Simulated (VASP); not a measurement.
# MnBr2 in VASP: single point with r2SCAN+U

Aim: the single point of MnBr2 with r2SCAN+U.

Program: VASP 6.6.1. These are calculated values, not measurements. Logs are shortened: lines on timing, memory, paths and dates and some standing lists are left out, and cuts for length are marked.

## Step 1: The cell of the first run

The cell holds a slab with vacuum, 3 atoms: a = 3.943 Å, b = 3.943 Å, c = 18.040 Å, α = 90.00°, β = 90.00°, γ = 120.00°.

## Step 2: Single point, r2SCAN+U, collinear spin, ferromagnetic start

Input file POSCAR:

```
MnBr2
1.0
    3.9428480698      0.0000000000      0.0000000000
   -1.9714240349      3.4146065917      0.0000000000
    0.0000000000      0.0000000000     18.0400000000
Br Mn
2 1
Direct
    0.0000000000      0.0000000000      0.5843304900
    0.6666666667      0.3333333333      0.4156695100
    0.3333333333      0.6666666667      0.5000000000
```

Input file INCAR.step1:

```
ALGO     = Normal         # electronic algorithm
EDIFF    = 1E-4           # SCF threshold, eV
ENCUT    = 520            # plane-wave cutoff, eV
GGA      = PE             # functional
ISMEAR   = 0              # smearing method
ISPIN    = 2              # spin polarisation
LASPH    = T              # aspherical terms in the spheres
LCHARG   = F              # write CHGCAR
LDAU     = T              # DFT+U
LDAUJ    = 0 0          
LDAUL    = -1 2           # shell
LDAUTYPE = 2            
LDAUU    = 0 3.9          # U, eV
LMAXMIX  = 4              # l up to which the mixer works
LREAL    = F              # projectors in reciprocal space
LWAVE    = T              # write WAVECAR
MAGMOM   = 0 0 4          # initial moments
NBANDS   = 24             # bands
NELM     = 150            # most SCF steps
PREC     = Accurate       # precision mode
SIGMA    = 0.02           # smearing width, eV
```

Input file INCAR.step2:

```
ALGO     = Normal         # electronic algorithm
EDIFF    = 1E-6           # SCF threshold, eV
ENCUT    = 520            # plane-wave cutoff, eV
ISIF     = 2              # what is computed and relaxed
ISMEAR   = 0              # smearing method
ISPIN    = 2              # spin polarisation
ISTART   = 1            
LASPH    = T              # aspherical terms in the spheres
LCHARG   = F              # write CHGCAR
LDAU     = T              # DFT+U
LDAUJ    = 0 0          
LDAUL    = -1 2           # shell
LDAUPRINT= 1            
LDAUTYPE = 2            
LDAUU    = 0 3.9          # U, eV
LMAXMIX  = 4              # l up to which the mixer works
LMIXTAU  = T            
LORBIT   = 11             # projections on sites
LREAL    = F              # projectors in reciprocal space
LWAVE    = F              # write WAVECAR
MAGMOM   = 0 0 4          # initial moments
METAGGA  = R2SCAN         # meta-GGA
NBANDS   = 24             # bands
NELM     = 150            # most SCF steps
PREC     = Accurate       # precision mode
SIGMA    = 0.02           # smearing width, eV
```

Input file KPOINTS:

```
k-points
0
Gamma
  8 8 1
```

Potentials or basis: VASP PAW PBE potentials, release 64 (Br, Mn_pv).

Command:

```console
$ cat potpaw_PBE.64/Br/POTCAR potpaw_PBE.64/Mn_pv/POTCAR > POTCAR
$ cp INCAR.step1 INCAR
$ mpirun -np 1 vasp_std > vasp.out
$ cp INCAR.step2 INCAR
$ mpirun -np 1 vasp_std > vasp.out
```

OUTCAR:

```text
EDIFF = 1E-6
   ENCUT = 520
   ISIF = 2
   ISMEAR = 0
   ISPIN = 2
   ISTART = 1
   LASPH = T
   LORBIT = 11
   LREAL = F
   METAGGA = R2SCAN
   NELM = 150
   PREC = Accurate

 ion  position               nearest neighbor table
   1  0.000  0.000  0.584-   3 2.74   3 2.74   3 2.74
   2  0.667  0.333  0.416-   3 2.74   3 2.74   3 2.74
   3  0.333  0.667  0.500-   2 2.74   2 2.74   1 2.74   1 2.74   1 2.74   2 2.74

  LATTYP: Found a hexagonal cell.
 ALAT       =     3.9428480698
 C/A-ratio  =     4.5753728474

  Lattice vectors:

 A1 = (   3.9428480698,   0.0000000000,   0.0000000000)
 A2 = (  -1.9714240349,   3.4146065917,   0.0000000000)
 A3 = (   0.0000000000,   0.0000000000,  18.0400000000)

Analysis of symmetry for initial positions (statically):
=====================================================================
 Subroutine PRICEL returns:
 Original cell was already a primitive cell.

 Routine SETGRP: Setting up the symmetry group for a
 hexagonal supercell.

 Subroutine GETGRP returns: Found 12 space group operations
 (whereof  6 operations were pure point group operations)
 out of a pool of 24 trial point group operations.

The static configuration has the point symmetry C_3v.
 The point group associated with its full space group is D_3d.

Analysis of symmetry for dynamics (positions and initial velocities):
=====================================================================
 Subroutine PRICEL returns:
 Original cell was already a primitive cell.

 Routine SETGRP: Setting up the symmetry group for a
 hexagonal supercell.

 Subroutine GETGRP returns: Found 12 space group operations
 (whereof  6 operations were pure point group operations)
 out of a pool of 24 trial point group operations.

The dynamic configuration has the point symmetry C_3v.
 The point group associated with its full space group is D_3d.

Analysis of structural, dynamic, and magnetic symmetry:
=====================================================================
 Subroutine PRICEL returns:
 Original cell was already a primitive cell.

 Routine SETGRP: Setting up the symmetry group for a
 hexagonal supercell.

 Subroutine GETGRP returns: Found 12 space group operations
 (whereof  6 operations were pure point group operations)
 out of a pool of 24 trial point group operations.

The overall configuration has the point symmetry C_3v.
 The point group associated with its full space group is D_3d.

 Subroutine INISYM returns: Found 12 space group operations
 (whereof  6 operations are pure point group operations),
 and found     1 'primitive' translations

----------------------------------------------------------------------------------------

                                     Primitive cell

  volume of cell :     242.8775

  direct lattice vectors                    reciprocal lattice vectors
     3.942848070  0.000000000  0.000000000     0.253623772  0.146429753  0.000000000
    -1.971424035  3.414606592  0.000000000     0.000000000  0.292859506  0.000000000
     0.000000000  0.000000000 18.040000000     0.000000000  0.000000000  0.055432373

  length of vectors
     3.942848070  3.942848070 18.040000000     0.292859506  0.292859506  0.055432373

  position of ions in fractional coordinates (direct lattice)
     0.000000000  0.000000000  0.584330490
     0.666666667  0.333333333  0.415669510
     0.333333333  0.666666667  0.500000000

  ion indices of the primitive-cell ions
   primitive index   ion index
[... 68 lines left out ...]
   POTIM  = 0.5000    time-step for ionic-motion
   TEBEG  =    0.0;   TEEND  =   0.0 temperature during run
   PSTRESS=    0.0 pullay stress
   NELECT =      27.0000    total number of electrons
   NUPDOWN=      -1.0000    fix difference up-down
   EMIN   =  10.00;   EMAX   =-10.00  energy-range for DOS
   EFERMI =   0.00;   METHOD = LEGACY
   ISMEAR =     0;   SIGMA  =   0.02  broadening in eV -4-tet -1-fermi 0-gaus
   EFERMI_NEDOS =   21; number of points for ismear=-14 and -15
   IALGO  =     38    algorithm
   IMIX   =      4    mixing-type and parameters
     AMIX     =   0.40;   BMIX     =  1.00
     AMIX_MAG =   1.60;   BMIX_MAG =  1.00
  volume/ion in A,a.u.               =      80.96       546.34
  Fermi-wavevector in a.u.,A,eV,Ry     =   0.787167  1.487530  8.430608  0.619632
  Thomas-Fermi vector in A             =   1.891853
   LORBIT       =     11    0 simple, 1 ext, 2 COOP (PROOUT), +10 PAW based schemes
 LDA+U is selected, type is set to LDAUTYPE =  2
   angular momentum for each species LDAUL =    -1    2
   U (eV)           for each species LDAUU =   0.0  3.9
   J (eV)           for each species LDAUJ =   0.0  0.0
   METAGGA = R2SCAN    functional components
   LHFCALC =     F    Hartree Fock is set to
   AEXX    =    0.0000 exact exchange contribution
   IVDW    =     0    specifies the selected vdW correction
   LEPSILON=     F    determine dielectric tensor
   LRPA    =     F    only Hartree local field effects (RPA)
 spin polarized calculation
 Gauss-broadening in eV      SIGMA  =   0.02
  energy-cutoff  :      520.00
  volume of cell :      242.88
 maximum number of plane-waves:      6625
 NGX is ok and might be reduce to    30
   NGX = 15   NGY = 15   NGZ = 67

atom =   3  type =  2  l = 2

 onsite density matrix

spin component  1

  0.9493  0.0000  0.0000  0.0103  0.0000
  0.0000  0.9557 -0.0000  0.0000  0.0103
  0.0000 -0.0000  0.9428  0.0000 -0.0000
  0.0103  0.0000  0.0000  0.9557  0.0000
  0.0000  0.0103 -0.0000  0.0000  0.9493

spin component  2

  0.0249 -0.0000  0.0000  0.0221  0.0000
 -0.0000  0.0370 -0.0000  0.0000  0.0221
  0.0000 -0.0000  0.0078 -0.0000 -0.0000
  0.0221  0.0000 -0.0000  0.0370 -0.0000
  0.0000  0.0221 -0.0000 -0.0000  0.0249

 occupancies and eigenvectors

  o =  0.0078  v =  0.0000  0.0000  0.0000  0.0000  0.0000  0.0000 -0.0000  1.0000 -0.0000  0.0000      0.0000  0.0000  0.0000  0.0000  0.0000  0.0000  0.0000  0.0000  0.0000  0.0000
  o =  0.0080  v =  0.0000  0.0000  0.0000  0.0000  0.0000  0.0000 -0.6064 -0.0000  0.0000  0.7952      0.0000  0.0000  0.0000  0.0000  0.0000  0.0000  0.0000  0.0000  0.0000  0.0000
  o =  0.0080  v =  0.0000  0.0000  0.0000  0.0000  0.0000 -0.7952  0.0000  0.0000  0.6064  0.0000      0.0000  0.0000  0.0000  0.0000  0.0000  0.0000  0.0000  0.0000  0.0000  0.0000
  o =  0.0539  v =  0.0000  0.0000  0.0000  0.0000  0.0000  0.0000 -0.7952  0.0000 -0.0000 -0.6064      0.0000  0.0000  0.0000  0.0000  0.0000  0.0000  0.0000  0.0000  0.0000  0.0000
  o =  0.0539  v =  0.0000  0.0000  0.0000  0.0000  0.0000  0.6064  0.0000  0.0000  0.7952  0.0000      0.0000  0.0000  0.0000  0.0000  0.0000  0.0000  0.0000  0.0000  0.0000  0.0000
  o =  0.9418  v =  0.0000  0.5911 -0.0000  0.0000 -0.8066  0.0000  0.0000  0.0000  0.0000  0.0000      0.0000  0.0000  0.0000  0.0000  0.0000  0.0000  0.0000  0.0000  0.0000  0.0000
  o =  0.9418  v = -0.8066  0.0000  0.0000  0.5911  0.0000  0.0000  0.0000  0.0000  0.0000  0.0000      0.0000  0.0000  0.0000  0.0000  0.0000  0.0000  0.0000  0.0000  0.0000  0.0000
  o =  0.9428  v =  0.0000  0.0000  1.0000 -0.0000 -0.0000  0.0000  0.0000  0.0000  0.0000  0.0000      0.0000  0.0000  0.0000  0.0000  0.0000  0.0000  0.0000  0.0000  0.0000  0.0000
  o =  0.9633  v =  0.0000 -0.8066  0.0000 -0.0000 -0.5911  0.0000  0.0000  0.0000  0.0000  0.0000      0.0000  0.0000  0.0000  0.0000  0.0000  0.0000  0.0000  0.0000  0.0000  0.0000
  o =  0.9633  v = -0.5911  0.0000 -0.0000 -0.8066  0.0000  0.0000  0.0000  0.0000  0.0000  0.0000      0.0000  0.0000  0.0000  0.0000  0.0000  0.0000  0.0000  0.0000  0.0000  0.0000

 number of electron      26.9999983 magnetization       4.9999992

 Free energy of the ion-electron system (eV)
  ---------------------------------------------------
  ext. energy  EPLUGINS =         0.00000000
  ---------------------------------------------------
  free energy    TOTEN  =       -44.20510240 eV

  energy without entropy =      -44.20510240  energy(sigma->0) =      -44.20510240

 E-fermi :  -4.3386     XC(G=0):  -3.4079

 val. band max:       -4.5878175960   @ k =   0.0000   0.0000   0.0000
 cond. band min:      -0.1415486173   @ k =   0.0000   0.0000   0.0000
 fundamental gap:      4.4462689787
 Fermi energy:        -4.3386032665

 spin component 1

 k-point     1 :       0.0000    0.0000    0.0000
  band No.  band energies     occupation
      1     -56.2586      1.00000
      2     -56.2521      1.00000
      3     -56.2520      1.00000
      4     -19.0597      1.00000
      5     -18.5705      1.00000
      6      -9.0069      1.00000
[... 259 lines left out ...]
     23       5.7150      0.00000
     24       6.2675      0.00000
 Fermi energy:        -4.3386032665

 spin component 2

 k-point     1 :       0.0000    0.0000    0.0000
  band No.  band energies     occupation
      1     -49.7181      1.00000
      2     -49.7180      1.00000
      3     -49.7174      1.00000
      4     -18.9787      1.00000
      5     -18.5044      1.00000
      6      -7.6701      1.00000
[... 259 lines left out ...]
     23       6.1705      0.00000
     24       6.5036      0.00000

------------------------ aborting loop because EDIFF is reached ----------------------------------------

  FORCE on cell =-STRESS in cart. coord.  units (eV):
  Direction    XX          YY          ZZ          XY          YZ          ZX
  --------------------------------------------------------------------------------------
  -------------------------------------------------------------------------------------
  Total       -0.4658237     -0.4658237     -0.2693742     -0.0000000      0.0000000      0.0000000
  in kB       -3.0728750     -3.0728750     -1.7769667     -0.0000000      0.0000000      0.0000000
  external PRESSURE =      -2.6409056 kB  Pullay stress =       0.0000000 kB

 VOLUME and BASIS-vectors are now :
 -----------------------------------------------------------------------------
  energy-cutoff  :      520.00
  volume of cell :      242.88
      direct lattice vectors                 reciprocal lattice vectors
     3.942848070  0.000000000  0.000000000     0.253623772  0.146429753  0.000000000
    -1.971424035  3.414606592  0.000000000     0.000000000  0.292859506  0.000000000
     0.000000000  0.000000000 18.040000000     0.000000000  0.000000000  0.055432373

 POSITION                                       TOTAL-FORCE (eV/Angst)
 -----------------------------------------------------------------------------------
      0.00000      0.00000     10.54132         0.000000     -0.000000     -0.087344
      1.97142      1.13820      7.49868        -0.000000      0.000000      0.087344
     -0.00000      2.27640      9.02000        -0.000000      0.000000      0.000000
 -----------------------------------------------------------------------------------
    total drift:                                0.000000     -0.000000     -0.000000

  FREE ENERGIE OF THE ION-ELECTRON SYSTEM (eV)
  ---------------------------------------------------
  free  energy   TOTEN  =       -44.2051024048 eV

  energy  without entropy=      -44.2051024048  energy(sigma->0) =      -44.20510240

 total charge

# of ion       s       p       d       tot
------------------------------------------
    1        1.604   3.309   0.013   4.926
    2        1.604   3.309   0.013   4.926
    3        0.193   6.128   4.869  11.190
--------------------------------------------------
tot          3.401  12.745   4.895  21.042

 magnetization (x)

# of ion       s       p       d       tot
------------------------------------------
    1        0.006   0.028   0.003   0.037
    2        0.006   0.028   0.003   0.037
    3        0.035   0.025   4.612   4.672
--------------------------------------------------
tot          0.048   0.080   4.618   4.746
```

Run time: 5.6 min. Hardware: 1 thread of Intel Xeon 6975P-C (Granite Rapids), shared host; peak memory 0.54 GiB.

Results:

```yaml
Free_energy: -44.2051 eV
Largest_force: 0.087 eV/Å
Band_gap_on_the_k_mesh: 4.45 eV
Net_moment: 5.00 μB per cell
Site_moments: Br +0.04; Mn +4.67 μB
Valence_electrons_inside_the_program's_atomic_spheres: Br 4.93; Mn 11.19
```

Forces on the atoms (eV/Å):
```
Br   0.000  0.000 -0.087
Br   0.000  0.000  0.087
Mn   0.000  0.000  0.000
```

Levels at points of the mesh, in eV from the valence-band top:
Spin up:
```
           k point  band 14  band 15  band 16  band 17  band 18  band 19
(0.00, 0.00, 0.00)    -0.67     0.00     0.00     4.45     5.96     7.31
(0.50, 0.00, 0.00)    -1.66    -0.31    -0.12     5.07     6.74     8.37
```
Spin down:
```tsv
k point	band 7	band 8	band 9	band 10	band 11	band 12	band 13	band 14	band 15	band 16
(0.00, 0.00, 0.00)	-1.24	-1.24	-0.93	-0.60	-0.60	5.01	5.17	5.17	5.76	5.94
(0.50, 0.00, 0.00)	-2.97	-1.55	-1.55	-1.27	-1.24	4.54	5.72	5.78	6.15	6.27
```

Eigenvalues of the final occupation matrices:
| site | spin | trace | eigenvalues |
| --- | --- | --- | --- |
| site 3 d | 1 | 4.75 | 0.94 0.94 0.94 0.96 0.96 |
| site 3 d | 2 | 0.13 | 0.01 0.01 0.01 0.05 0.05 |

Caveat: there is no dipole correction, which matters where the two faces differ; the PAW data sets were made with another functional, which shifts forces and pressure a little.
